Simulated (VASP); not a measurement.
# Cs2PdI6 (I4/mmm) in VASP: single point with r2SCAN

Aim: the single point of Cs2PdI6 with r2SCAN.

Everything below comes from runs of VASP 6.6.1. Logs are shortened: lines on timing, memory, paths and dates and some standing lists are left out, and cuts for length are marked.

**1. The cell of the first run**

Symmetry: I4/mmm, No. 139, tetragonal system. Conventional cell: a = 9.126 Å, b = 9.126 Å, c = 9.223 Å, α = 90.00°, β = 90.00°, γ = 90.00°. Pd (site symmetry 4/mmm) has 6 I at 2.65 to 3.18 Å within 3.5 Å. Cs (site symmetry -4m2) has 12 I at 4.01 to 4.65 Å and 2 Cs at 4.61 Å and 4 Pd at 5.11 Å within 5.3 Å. I (site symmetry m2m) has 1 Pd at 2.65 Å within 3.5 Å. Within 3.8 Å of I (site symmetry 4mm) lie 1 I at 2.86 Å and 1 Pd at 3.18 Å.

**2. Single point, r2SCAN**

Input file POSCAR:

```
Cs2PdI6
1.0
   -4.5628703274      4.5628703274      4.6116264115
    4.5628703274     -4.5628703274      4.6116264115
    4.5628703274      4.5628703274     -4.6116264115
Pd Cs I
1 2 6
Direct
    0.0000000000      0.0000000000      0.0000000000
    0.7500000000      0.2500000000      0.5000000000
    0.2500000000      0.7500000000      0.5000000000
    0.7945244011      0.7945244011      0.5890488022
    0.7945244011      0.2054755989      0.0000000000
    0.2054755989      0.2054755989      0.4109511978
    0.2054755989      0.7945244011      0.0000000000
    0.6549533361      0.6549533361      0.0000000000
    0.3450466639      0.3450466639      0.0000000000
```

Input file INCAR.step1:

```
PREC     = Accurate       # precision mode
ENCUT    = 520            # plane-wave cutoff, eV
ISMEAR   = 0              # smearing method
SIGMA    = 0.0648         # smearing width, eV
LREAL    = F              # projectors in reciprocal space
LASPH    = T              # aspherical terms in the spheres
NELM     = 60             # most SCF steps
NBANDS   = 45             # bands
GGA      = PE             # functional
ALGO     = Normal         # electronic algorithm
EDIFF    = 1E-4           # SCF threshold, eV
LWAVE    = T              # write WAVECAR
LCHARG   = F              # write CHGCAR
```

Input file INCAR.step2:

```
PREC     = Accurate       # precision mode
ENCUT    = 520            # plane-wave cutoff, eV
EDIFF    = 1E-6           # SCF threshold, eV
ISMEAR   = 0              # smearing method
SIGMA    = 0.0648         # smearing width, eV
LREAL    = F              # projectors in reciprocal space
LASPH    = T              # aspherical terms in the spheres
NELM     = 60             # most SCF steps
ALGO     = Normal         # electronic algorithm
ISIF     = 2              # what is computed and relaxed
LWAVE    = F              # write WAVECAR
LCHARG   = F              # write CHGCAR
METAGGA  = R2SCAN         # meta-GGA
LMIXTAU  = T            
NBANDS   = 45             # bands
ISTART   = 1
```

Input file KPOINTS:

```
regular mesh
0
Gamma
  4 4 4
```

Potentials or basis: VASP PAW PBE potentials, release 64 (Pd, Cs_sv, I).

Command:

```
$ cat potpaw_PBE.64/Pd/POTCAR potpaw_PBE.64/Cs_sv/POTCAR potpaw_PBE.64/I/POTCAR > POTCAR
$ cp INCAR.step1 INCAR
$ mpirun -np 1 vasp_std > vasp.out
$ cp INCAR.step2 INCAR
$ mpirun -np 1 vasp_std > vasp.out
```

OUTCAR:

```text
PREC = Accurate
   ENCUT = 520
   EDIFF = 1E-6
   ISMEAR = 0
   LREAL = F
   LASPH = T
   NELM = 60
   ISIF = 2
   METAGGA = R2SCAN
   ISTART = 1

 ion  position               nearest neighbor table
   1  0.000  0.000  0.000-   4 2.65   5 2.65   6 2.65   7 2.65   8 3.18   9 3.18
   2  0.750  0.250  0.500-
   3  0.250  0.750  0.500-
   4  0.795  0.795  0.589-   1 2.65
   5  0.795  0.205  0.000-   1 2.65
   6  0.205  0.205  0.411-   1 2.65
   7  0.205  0.795  0.000-   1 2.65
   8  0.655  0.655  0.000-   9 2.86   1 3.18
   9  0.345  0.345  0.000-   8 2.86   1 3.18

  LATTYP: Found a body centered tetragonal cell.
 ALAT       =     9.1257406548
 C/A-ratio  =     1.0106853977

  Lattice vectors:

 A1 = (  -4.5628703274,   4.5628703274,   4.6116264115)
 A2 = (   4.5628703274,  -4.5628703274,   4.6116264115)
 A3 = (   4.5628703274,   4.5628703274,  -4.6116264115)

Analysis of symmetry for initial positions (statically):
=====================================================================
 Subroutine PRICEL returns:
 Original cell was already a primitive cell.

 Routine SETGRP: Setting up the symmetry group for a
 body centered tetragonal supercell.

 Subroutine GETGRP returns: Found 16 space group operations
 (whereof 16 operations were pure point group operations)
 out of a pool of 16 trial point group operations.

The static configuration has the point symmetry D_4h.

Analysis of symmetry for dynamics (positions and initial velocities):
=====================================================================
 Subroutine PRICEL returns:
 Original cell was already a primitive cell.

 Routine SETGRP: Setting up the symmetry group for a
 body centered tetragonal supercell.

 Subroutine GETGRP returns: Found 16 space group operations
 (whereof 16 operations were pure point group operations)
 out of a pool of 16 trial point group operations.

The dynamic configuration has the point symmetry D_4h.

 Subroutine INISYM returns: Found 16 space group operations
 (whereof 16 operations are pure point group operations),
 and found     1 'primitive' translations

----------------------------------------------------------------------------------------

                                     Primitive cell

  volume of cell :     384.0523

  direct lattice vectors                    reciprocal lattice vectors
    -4.562870327  4.562870327  4.611626411     0.000000000  0.109580147  0.108421619
     4.562870327 -4.562870327  4.611626411     0.109580147  0.000000000  0.108421619
     4.562870327  4.562870327 -4.611626411     0.109580147  0.109580147  0.000000000

  length of vectors
     7.931372480  7.931372480  7.931372480     0.154152703  0.154152703  0.154969730

  position of ions in fractional coordinates (direct lattice)
     0.000000000  0.000000000  0.000000000
     0.750000000  0.250000000  0.500000000
     0.250000000  0.750000000  0.500000000
     0.794524401  0.794524401  0.589048802
     0.794524401  0.205475599  0.000000000
     0.205475599  0.205475599  0.410951198
     0.205475599  0.794524401  0.000000000
     0.654953336  0.654953336  0.000000000
     0.345046664  0.345046664  0.000000000

  ion indices of the primitive-cell ions
   primitive index   ion index
                 1           1
                 2           2
                 3           3
                 4           4
                 5           5
                 6           6
                 7           7
                 8           8
                 9           9

----------------------------------------------------------------------------------------

 KPOINTS: regular mesh

Automatic generation of k-mesh.
 Grid dimensions read from file:
 generate k-points for:    4    4    4

 Generating k-lattice:

  Cartesian coordinates                     Fractional coordinates (reciprocal lattice)
     0.000000000  0.027395037  0.027105405     0.250000000  0.000000000  0.000000000
     0.027395037  0.000000000  0.027105405     0.000000000  0.250000000  0.000000000
     0.027395037  0.027395037  0.000000000     0.000000000  0.000000000  0.250000000

  Length of vectors
     0.038538176  0.038538176  0.038742432

  Shift w.r.t. Gamma in fractional coordinates (k-lattice)
     0.000000000  0.000000000  0.000000000

 Subroutine IBZKPT returns following result:
 ===========================================

 Found     13 irreducible k-points:

 Following reciprocal coordinates:
            Coordinates               Weight
  0.000000  0.000000  0.000000      1.000000
  0.250000  0.000000 -0.000000      8.000000
  0.500000  0.000000 -0.000000      4.000000
  0.250000  0.250000 -0.000000      8.000000
  0.500000  0.250000 -0.000000     16.000000
 -0.250000  0.250000  0.000000      4.000000
  0.500000  0.500000 -0.000000      2.000000
  0.250000  0.250000  0.250000      2.000000
 -0.250000  0.250000  0.250000      4.000000
  0.500000  0.500000  0.250000      4.000000
 -0.250000  0.500000  0.250000      8.000000
 -0.250000 -0.250000  0.250000      2.000000
  0.500000  0.500000  0.500000      1.000000
   k-points           NKPTS =     13   k-points in BZ     NKDIM =     13   number of bands    NBANDS=     45
   number of dos      NEDOS =    301   number of ions     NIONS =      9
   total plane-waves  NPLWV = 216000
   dimension x,y,z NGX =    60 NGY =   60 NGZ =   60
   dimension x,y,z NGXF=   120 NGYF=  120 NGZF=  120
   ions per type =               1   2   6
   NGX,Y,Z   is equivalent  to a cutoff of  12.58, 12.58, 12.58 a.u.
   NGXF,Y,Z  is equivalent  to a cutoff of  25.15, 25.15, 25.15 a.u.
 SYSTEM =  unknown system
   PREC   = accura    normal or accurate (medium, high low for compatibility)
   ISTART =      1    job   : 0-new  1-cont  2-samecut
   ICHARG =      0    charge: 1-file 2-atom 10-const
   ISPIN  =      1    spin polarized calculation?
   LNONCOLLINEAR =      F non collinear calculations
   LSORBIT =      F    spin-orbit coupling
   LASPH  =      T    aspherical Exc in radial PAW
   ENCUT  =  520.0 eV  38.22 Ry    6.18 a.u.  14.75 14.75 14.75*2*pi/ulx,y,z
   NELM   =     60;   NELMIN=  2; NELMDL=  0     # of ELM steps
   EDIFF  = 0.1E-05   stopping-criterion for ELM
   LREAL  =      F    real-space projection
   EDIFFG = 0.1E-04   stopping-criterion for IOM
   NSW    =      0    number of steps for IOM
   IBRION =     -1    ionic relax: 0-MD 1-quasi-New 2-CG
   NFREE  =      0    steps in history (QN), initial steepest desc. (CG)
   ISIF   =      2    stress and relaxation
   ISYM   =      2    0-nonsym 1-usesym 2-fastsym
   POTIM  = 0.5000    time-step for ionic-motion
   TEBEG  =    0.0;   TEEND  =   0.0 temperature during run
   PSTRESS=    0.0 pullay stress
   NELECT =      70.0000    total number of electrons
   NUPDOWN=      -1.0000    fix difference up-down
   EMIN   =  10.00;   EMAX   =-10.00  energy-range for DOS
   EFERMI =   0.00;   METHOD = LEGACY
   ISMEAR =     0;   SIGMA  =   0.06  broadening in eV -4-tet -1-fermi 0-gaus
   EFERMI_NEDOS =   21; number of points for ismear=-14 and -15
   IALGO  =     38    algorithm
   IMIX   =      4    mixing-type and parameters
     AMIX     =   0.40;   BMIX     =  1.00
     AMIX_MAG =   1.60;   BMIX_MAG =  1.00
  volume/ion in A,a.u.               =      42.67       287.97
  Fermi-wavevector in a.u.,A,eV,Ry     =   0.928205  1.754054 11.722305  0.861565
  Thomas-Fermi vector in A             =   2.054357
   LORBIT       =      0    0 simple, 1 ext, 2 COOP (PROOUT), +10 PAW based schemes
   METAGGA = R2SCAN    functional components
   LHFCALC =     F    Hartree Fock is set to
   AEXX    =    0.0000 exact exchange contribution
   IVDW    =     0    specifies the selected vdW correction
   LEPSILON=     F    determine dielectric tensor
   LRPA    =     F    only Hartree local field effects (RPA)
 non-spin polarized calculation
 Gauss-broadening in eV      SIGMA  =   0.06
  energy-cutoff  :      520.00
  volume of cell :      384.05
 maximum number of plane-waves:     10358
 NGX is ok and might be reduce to    60
   NGX = 29   NGY = 29   NGZ = 29

 number of electron      69.9999994 magnetization

 Free energy of the ion-electron system (eV)
  ---------------------------------------------------
  ext. energy  EPLUGINS =         0.00000000
  ---------------------------------------------------
  free energy    TOTEN  =      -228.65966493 eV

  energy without entropy =     -228.65966493  energy(sigma->0) =     -228.65966493

 E-fermi :   1.9562     XC(G=0):  -8.3666

 val. band max:        1.6131295461   @ k =   0.0000   0.0000   0.0000
 cond. band min:       2.3314659898   @ k =   0.5000   0.5000   0.5000
 fundamental gap:      0.7183364437
 Fermi energy:         1.9561595790

 k-point     1 :       0.0000    0.0000    0.0000
  band No.  band energies     occupation
      1     -19.6025      2.00000
      2     -19.5801      2.00000
      3     -11.4273      2.00000
      4     -10.4725      2.00000
      5     -10.1070      2.00000
      6     -10.1070      2.00000
[... 37 lines left out ...]
     44       7.4368      0.00000
     45       7.6245      0.00000

 k-point     2 :       0.2500    0.0000   -0.0000
  band No.  band energies     occupation
      1     -19.5991      2.00000
      2     -19.5833      2.00000
      3     -11.3954      2.00000
      4     -10.5365      2.00000
      5     -10.1239      2.00000
      6     -10.1171      2.00000
[... 37 lines left out ...]
     44       7.8434      0.00000
     45       7.9518      0.00000

 k-point     3 :       0.5000    0.0000   -0.0000
  band No.  band energies     occupation
      1     -19.5911      2.00000
      2     -19.5911      2.00000
      3     -11.3586      2.00000
      4     -10.6045      2.00000
      5     -10.1384      2.00000
      6     -10.1265      2.00000
[... 469 lines left out ...]
     44       7.8994      0.00000
     45       8.4725      0.00000

 k-point    13 :       0.5000    0.5000    0.5000
  band No.  band energies     occupation
      1     -19.6011      2.00000
      2     -19.5808      2.00000
      3     -11.3498      2.00000
      4     -10.5589      2.00000
      5     -10.1959      2.00000
      6     -10.1959      2.00000
[... 37 lines left out ...]
     44       8.4476      0.00000
     45       8.4688      0.00000

------------------------ aborting loop because EDIFF is reached ----------------------------------------

  FORCE on cell =-STRESS in cart. coord.  units (eV):
  Direction    XX          YY          ZZ          XY          YZ          ZX
  --------------------------------------------------------------------------------------
  -------------------------------------------------------------------------------------
  Total       -0.0644722     -0.0644722     -0.0080627      0.0000000     -0.0000000      0.0000000
  in kB       -0.2689630     -0.2689630     -0.0336356      0.0000000     -0.0000000      0.0000000
  external PRESSURE =      -0.1905205 kB  Pullay stress =       0.0000000 kB

 VOLUME and BASIS-vectors are now :
 -----------------------------------------------------------------------------
  energy-cutoff  :      520.00
  volume of cell :      384.05
      direct lattice vectors                 reciprocal lattice vectors
    -4.562870327  4.562870327  4.611626411     0.000000000  0.109580147  0.108421619
     4.562870327 -4.562870327  4.611626411     0.109580147  0.000000000  0.108421619
     4.562870327  4.562870327 -4.611626411     0.109580147  0.109580147  0.000000000

 POSITION                                       TOTAL-FORCE (eV/Angst)
 -----------------------------------------------------------------------------------
      0.00000      0.00000      0.00000        -0.000000     -0.000000     -0.000000
     -0.00000      4.56287      2.30581        -0.000000     -0.000000     -0.000000
      4.56287     -0.00000      2.30581        -0.000000     -0.000000     -0.000000
      2.68775      2.68775      4.61163         0.005677      0.005677     -0.000000
     -2.68775      2.68775      4.61163        -0.005677      0.005677     -0.000000
      1.87512      1.87512      0.00000        -0.005677     -0.005677     -0.000000
      2.68775     -2.68775      4.61163         0.005677     -0.005677     -0.000000
      0.00000      0.00000      6.04080        -0.000000     -0.000000      0.014523
      0.00000      0.00000      3.18245         0.000000      0.000000     -0.014523
 -----------------------------------------------------------------------------------
    total drift:                               -0.000000     -0.000000     -0.000000

  FREE ENERGIE OF THE ION-ELECTRON SYSTEM (eV)
  ---------------------------------------------------
  free  energy   TOTEN  =      -228.6596649266 eV

  energy  without entropy=     -228.6596649266  energy(sigma->0) =     -228.65966493
```

Run time: 14 min. Hardware: 1 thread of Intel Xeon Platinum 8259CL at 2.50GHz (Skylake/Cascade Lake), shared host; peak memory 0.66 GiB.

Results:

```
Free energy            : -228.6597 eV
Pressure               : 0.0 GPa
Largest force          : 0.015 eV/Å
Band gap on the k mesh : 0.72 eV (least direct gap 0.96 eV)
```

Forces on the atoms (eV/Å):
```
Pd   0.000  0.000  0.000
Cs   0.000  0.000  0.000
Cs   0.000  0.000  0.000
I    0.006  0.006  0.000
I   -0.006  0.006  0.000
I   -0.006 -0.006  0.000
I    0.006 -0.006  0.000
I    0.000  0.000  0.015
I    0.000  0.000 -0.015
```

Levels at points of the mesh, in eV from the valence-band top:
| k point | band 32 | band 33 | band 34 | band 35 | band 36 | band 37 | band 38 | band 39 |
| --- | --- | --- | --- | --- | --- | --- | --- | --- |
| (0.00, 0.00, 0.00) | -0.45 | -0.25 | 0.00 | 0.00 | 1.07 | 1.61 | 4.31 | 5.10 |
| (0.50, 0.00, 0.00) | -0.51 | -0.49 | -0.35 | -0.33 | 1.78 | 1.95 | 5.54 | 5.72 |
| (0.50, 0.50, 0.00) | -0.48 | -0.37 | -0.20 | -0.04 | 0.92 | 1.41 | 5.13 | 5.50 |
| (0.50, 0.50, 0.50) | -0.57 | -0.42 | -0.24 | -0.24 | 0.72 | 1.52 | 4.77 | 5.44 |

Caveat: semilocal functionals underestimate gaps, and a narrow one can read as zero; the PAW data sets were made with another functional, which shifts forces and pressure a little; spin-orbit coupling is left out, which moves the levels of the heavy elements. A k mesh can miss the band edges.
